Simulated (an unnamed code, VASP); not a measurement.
# Te2Ru in two plane-wave programs

Wanted: the spread between two codes on one cell, functional and k mesh. The cell is taken from a series of runs on this material, whose earlier steps may have relaxed, scaled, displaced or heated it; both programs get it as it stands.

Program: the unnamed code. Level of theory: plane waves, with VASP 6.6.1 beside it; PBE with D3(BJ). Results are calculated unless marked as measured.

**1. Starting point**

The structure is cubic, space group Pa-3 (No. 205). The conventional cell has a = 6.391 Å, b = 6.391 Å, c = 6.391 Å, α = 90.00°, β = 90.00°, γ = 90.00°. Nearest to Te lie 3 Ru at 2.65 Å and 1 Te at 2.81 Å. Ru has 6 Te at 2.65 Å nearest. Farther neighbours and most contacts between anions are not listed.

**2. The unnamed code: relaxation of cell and atoms, PBE with D3(BJ)**

The unnamed code runs on its default PAW (the set named soft_2) files.

The relaxed volume is the usual yardstick between codes: in a stiff, nearly cubic crystal its relative difference is about their pressure difference at one cell divided by the bulk modulus.

input.yaml reads:

```yaml
crystal:
  lattice:
    - [6.391, 0.0, 0.0]
    - [0.0, 6.391, 0.0]
    - [0.0, 0.0, 6.391]
  atoms:
    - { symbol: Te, position: [0.37306, 0.37306, 0.37306] }
    - { symbol: Te, position: [0.12694, 0.62694, 0.87306] }
    - { symbol: Te, position: [0.87306, 0.12694, 0.62694] }
    - { symbol: Te, position: [0.62694, 0.87306, 0.12694] }
    - { symbol: Te, position: [0.62694, 0.62694, 0.62694] }
    - { symbol: Te, position: [0.87306, 0.37306, 0.12694] }
    - { symbol: Te, position: [0.12694, 0.87306, 0.37306] }
    - { symbol: Te, position: [0.37306, 0.12694, 0.87306] }
    - { symbol: Ru, position: [0.0, 0.0, 0.0] }
    - { symbol: Ru, position: [0.5, 0.0, 0.5] }
    - { symbol: Ru, position: [0.5, 0.5, 0.0] }
    - { symbol: Ru, position: [0.0, 0.5, 0.5] }
kpoints:
  mp_grid: { grid: [6, 6, 6] }
hamiltonian:
  xc: pbe
  dispersion: d3bj
scf:
  occupations: { method: gaussian, width: 0.1 }
output:
  forces: true
  stress: true
  eigenvalues: true
relax:
  adjacent_minimum: "off"
  f_tol: 0.005
  max_steps: 60
  cell: { stress_tol: 0.03 }
```

On the command line:

```bash
$ dft run input.yaml --threads 4 --pin off --max-ram 16384MiB --backend cpu --events-out ev --progress --plain --runs-dir out
```

Numbers of over 12 decimals in the logs are rounded to 6 here.

Log:

```text
Engine: dft, aarch64-unknown-linux-gnu
Pseudopotentials: kind: paw
Pseudopotential: Te, paw, valence charge 16, recommended cutoff 420 eV (normal), Te.paw
Pseudopotential: Ru, paw, valence charge 16, recommended cutoff 420 eV (normal), Ru.paw
Functional definition: PBE
  parameter kappa = 0.804
  parameter beta = 0.066725
  exchange = pbe_x(kappa = kappa, mu = beta*pi^2/3)
  correlation = pbe_c(beta = beta)
Crystal: 12 atoms, lattice volume = 261.040 Å³
Basis set: ecut = 420 eV, 5137 PW (Γ), exchange–correlation on 90×90×90 points (8 copies of the dense FFT grid, shifted against one another)
Bands: 116, of which v1, the nominal top of the filled ones, is band 96 counted from 1 (95 counted from 0)
Symmetry: 24 space group operations
Space group: Pa-3 (ITA 205), of the structure as read, at distance tolerance 6.4e-5 Å
k-points: 24 of 216
Non-local potential: Te, projectors of the file, l = 0: 2, l = 1: 2, l = 2: 2, l = 3: 2
Non-local potential: Ru, projectors of the file, l = 0: 3, l = 1: 2, l = 2: 2, l = 3: 1
PAW form: soft (Blöchl's): semilocal exchange-correlation on the pseudo side does not see the compensation charge
PAW one-centre angular grid: Te, 590 points (default); XC on 64 Gauss nodes
PAW one-centre angular grid: Ru, 590 points (default); XC on 64 Gauss nodes
Initial density: superposition of atomic densities (neutral atoms: chi_scale 0, normalization atom), corrected by the library's trained network
Initial wavefunctions: pseudopotential atomic-orbital guess
Functional: x = pbe(κ = 0.804, μ = 0.219515), c = pbe(β = 0.066725)
SCF iter   1: F=—  HF=-79364.825513 eV  |F-HF|=—  |Δ(HF+E_count)|=         —  Δρ=1.75e-3  dr2=6.58e-3  ethr=1.77e-3  ⟨swp⟩=6.1  Hψ=10181  notcnv=0  defer=55
preconditioner: auto → Resta (q_TF=auto, 2.592 Å⁻¹)  ε∞=7.0  [insulator: Δε(μ)=0.333 eV  Ē_g=8.417 eV  σ=0.100 eV  W_gap=0.73  n_scr=80 (ndim 8)  ℏωp=20.6 eV  f_vac=0.000  D(μ)=0.31/eV (n_scr^D=0)  ε∞_Penn≈7.0]
SCF iter   2: F=—  HF=-79364.826919 eV  |F-HF|=—  |Δ(HF+E_count)|=   1.41e-3  Δρ=9.86e-4  dr2=2.10e-3  ethr=3.42e-6  ⟨swp⟩=3.0  Hψ=5688  notcnv=0  defer=73
SCF iter   3: F=—  HF=-79364.827954 eV  |F-HF|=—  |Δ(HF+E_count)|=   1.03e-3  Δρ=1.71e-4  dr2=5.25e-5  ethr=1.10e-6  ⟨swp⟩=2.0  Hψ=3407  notcnv=0  defer=73
SCF iter   4: F=—  HF=-79364.827837 eV  |F-HF|=—  |Δ(HF+E_count)|=   1.17e-4  Δρ=6.25e-5  dr2=7.05e-6  ethr=2.73e-8  ⟨swp⟩=2.0  Hψ=4416  notcnv=0  defer=73
SCF iter   5: F=—  HF=-79364.827841 eV  |F-HF|=—  |Δ(HF+E_count)|=   3.51e-6  Δρ=1.50e-5  dr2=6.27e-7  ethr=3.67e-9  ⟨swp⟩=2.2  Hψ=3183  notcnv=0  defer=73
SCF iter   6: F=-79364.827841 eV  HF=-79364.827841 eV  |F-HF|=1.16e-8  |Δ(HF+E_count)|=   3.09e-7  Δρ=3.85e-6  dr2=3.51e-8  ethr=5.21e-11  ⟨swp⟩=10.8  Hψ=12886  notcnv=0
SCF 1 converged in 6 iterations: F = -79364.827841 eV  dr2 = 3.51e-8
  greatest PAW one-centre occupation: 0.998 electrons in one spin orbital (limit 2), on the Ru atom at site 11 (counted from 0), in its partial waves of l = 0
relax step   1: F+E_penalty+E_count = -79364.82784095 eV  Δ(F+E_penalty+E_count) = +0.000e0 eV  max|allowed force component| = 7.606e-2 eV/Å  Δτ_max = 0.0000 Å  P = +0.095 GPa  Ω = 261.040 Å³  (6 SCF iters, dr2 threshold 1.00e-7 eV, accepted)
Crystal: 12 atoms, lattice volume = 261.771 Å³
Initial density: handed on by an earlier stage of this run
Initial wavefunctions: those handed on with the density
iter 1 solved again at ethr=3.87e-6 eV; its pass at ethr=3.10e-3 eV (dr2=7.43e-3 eV) is discarded
SCF iter   1: F=—  HF=-79364.791896 eV  |F-HF|=—  |Δ(HF+E_count)|=         —  Δρ=2.64e-3  dr2=8.72e-3  ethr=3.87e-6  ⟨swp⟩=2.1  Hψ=10866  notcnv=0
preconditioner: auto → Resta (q_TF=auto, 2.591 Å⁻¹)  ε∞=7.0  [insulator: Δε(μ)=0.223 eV  Ē_g=8.383 eV  σ=0.100 eV  W_gap=0.88  n_scr=80 (ndim 8)  ℏωp=20.5 eV  f_vac=0.000  D(μ)=0.55/eV (n_scr^D=0)  ε∞_Penn≈7.0]
SCF iter   2: F=—  HF=-79364.791003 eV  |F-HF|=—  |Δ(HF+E_count)|=   8.93e-4  Δρ=1.33e-3  dr2=2.28e-3  ethr=3.87e-6  ⟨swp⟩=1.0  Hψ=2784  notcnv=0
SCF iter   3: F=—  HF=-79364.790952 eV  |F-HF|=—  |Δ(HF+E_count)|=   5.09e-5  Δρ=1.84e-4  dr2=7.39e-5  ethr=1.19e-6  ⟨swp⟩=2.4  Hψ=4623  notcnv=0
SCF iter   4: F=—  HF=-79364.790903 eV  |F-HF|=—  |Δ(HF+E_count)|=   4.89e-5  Δρ=4.19e-5  dr2=3.98e-6  ethr=3.85e-8  ⟨swp⟩=2.0  Hψ=3928  notcnv=0
iter 5 did not close the SCF: its close was put off for the readings that it lacked (scf_convergence_deferred on its scf_iter line)
SCF iter   5: F=-79364.790904 eV  HF=-79364.790904 eV  |F-HF|=5.26e-8  |Δ(HF+E_count)|=   1.33e-6  Δρ=1.06e-5  dr2=2.39e-7  ethr=2.07e-9  ⟨swp⟩=3.0  Hψ=4804  notcnv=0
SCF iter   6: F=-79364.790904 eV  HF=-79364.790904 eV  |F-HF|=3.71e-9  |Δ(HF+E_count)|=   9.37e-8  Δρ=2.13e-6  dr2=1.02e-8  ethr=1.25e-10  ⟨swp⟩=4.4  Hψ=10776  notcnv=0
SCF 2 converged in 6 iterations: F = -79364.790904 eV  dr2 = 1.02e-8
[...]
basis re-selected at this cell: Δ(F+E_penalty+E_count) = -4.619e-5 eV, ΔP = -0.000 GPa vs the last step (what re-selecting the basis moved, of the pressure what is left beyond the Pulay correction that the steps carried, after the strain that the cell walked since its last selection, with what the two solves' SCF thresholds leave and, on support functions, any second-order correction that the steps lacked; it is no m [...]
SCF converged after 8 iterations
Free energy (F): -79364.832692 eV
Harris-Foulkes:  -79364.832692 eV  (|F-HF|=5.82e-11)
Internal energy: -79364.831007 eV  (E = F + TS)
E sigma→0 (E₀):  -79364.831849 eV
Entropy (-TS):   -0.001685 eV (-0.140 meV/atom)
Fermi energy:    14.523012 eV
--- Per-component energies (eV) ---
  E_band       = -2089.334504
  E_kinetic    = 3525.772402
  E_local      = -14427.376103  (includes V_loc(G=0)·N_el)
  E_nonlocal   = -1099.439593
  E_hartree    = 7827.691425
  E_xc         = -1764.214510
  E_vxc        = -1801.347971  (∫ρ·V_xc dr)
  E_paw        = -51152.942448  (= ΣΔE_a)
  E_vpaw       = -3942.323887  (= ΣTr[D̂ρ^β])
  E_aug_tail   = -0.002200  (compensation charges beyond the density's cutoff)
  E_ewald      = -22267.454305
  E_disp       = -6.865675  (pairwise vdW)
  E_smearing   = -0.001685  (= −TS)
  E_closure    = 0.000000  (closes the sum)
  Σ components = -79364.832692   (vs F -79364.832692, Δ=0.00e0)
--- Forces (eV/Å), atoms counted from 1 ---
  atom   1  Te     0.00020102     0.00020102     0.00020102
  atom   2  Te    -0.00020102    -0.00020102     0.00020102
  atom   3  Te     0.00020102    -0.00020102    -0.00020102
  atom   4  Te    -0.00020102     0.00020102    -0.00020102
  atom   5  Te    -0.00020102    -0.00020102    -0.00020102
  atom   6  Te     0.00020102     0.00020102    -0.00020102
  atom   7  Te    -0.00020102     0.00020102     0.00020102
  atom   8  Te     0.00020102    -0.00020102     0.00020102
  atom   9  Ru     0.00000000     0.00000000     0.00000000
  atom  10  Ru     0.00000000    -0.00000000     0.00000000
  atom  11  Ru    -0.00000000     0.00000000     0.00000000
  atom  12  Ru    -0.00000000    -0.00000000    -0.00000000
  max |Σ_I F_I| component: 2.49e-18 eV/Å
--- Stress (GPa, compression-positive) ---
       -0.006288      -0.000000       0.000000
       -0.000000      -0.006288      -0.000000
        0.000000      -0.000000      -0.006288
  P = ⅓ Tr σ = -0.0063 GPa (-0.063 kbar)
--- Band table (eV; the first three rows and the last of 24) ---
  k-point 0: bands = [... 92 lower, 13.8950, 14.1268, 14.1268, 14.1268, 14.4298, 15.8663, 15.8663, 15.8663, ... 16 higher]
  k-point 1: bands = [... 92 lower, 14.0449, 14.1128, 14.1277, 14.2529, 14.7738, 15.8287, 15.8920, 15.9476, ... 16 higher]
  k-point 2: bands = [... 92 lower, 14.0125, 14.1804, 14.3237, 14.3820, 15.4015, 15.8228, 16.0326, 16.2914, ... 16 higher]
  k-point 23: bands = [... 92 lower, 13.6047, 13.6047, 13.6047, 13.6047, 15.8582, 15.8582, 15.8582, 15.8582, ... 16 higher]
--- Relaxed structure (4 steps of the walk, 3 accepted, 1 SCFs on fresh bases) ---
  F+E_penalty+E_count = -79364.83269197 eV   max|allowed force component| = 2.010e-4 eV/Å   (the final SCF, on the basis selected at the relaxed cell)
  cell:  # Å, volume = 261.1279 Å³
    - [6.391720, 0, 0]
    - [0, 6.391720, 0.0]
    - [0, 0.0, 6.391720]
  atoms:
    - { symbol: Te, position: [0.372226, 0.372226, 0.372226] }
    - { symbol: Te, position: [0.127774, 0.627774, 0.872226] }
    - { symbol: Te, position: [0.872226, 0.127774, 0.627774] }
    - { symbol: Te, position: [0.627774, 0.872226, 0.127774] }
    - { symbol: Te, position: [0.627774, 0.627774, 0.627774] }
    - { symbol: Te, position: [0.872226, 0.372226, 0.127774] }
    - { symbol: Te, position: [0.127774, 0.872226, 0.372226] }
    - { symbol: Te, position: [0.372226, 0.127774, 0.872226] }
    - { symbol: Ru, position: [0, 0, 0] }
    - { symbol: Ru, position: [0.500000, 0, 0.500000] }
    - { symbol: Ru, position: [0.500000, 0.500000, 0] }
    - { symbol: Ru, position: [0, 0.500000, 0.500000] }
```

Elapsed: 70 s, on 4 threads of Arm Neoverse V1, shared host; peak memory 1.2 GiB.

In the SCF lines HF is the Harris–Foulkes energy and dr2 the Hartree energy of the density residual, in eV; the loop may stop once dr2 is under the threshold and the program's other checks hold. Hψ counts applications of the Hamiltonian.

[end of part 1 of 2]

[Lines on the potential files, build, host, timing and source positions are cut from VASP's logs without a mark.]

[Logs are printed without paths, hosts, clocks, repeated set-up lines and the standing remarks that a program may print on its own settings, such as how far it seeks lower states.]

[Hosts, paths, dates, database ids (printed as entryN), source tags and the programs' standing remarks are cut or masked in the printed files.]

[VASP runs that did not converge can be left out without a line of their own.]
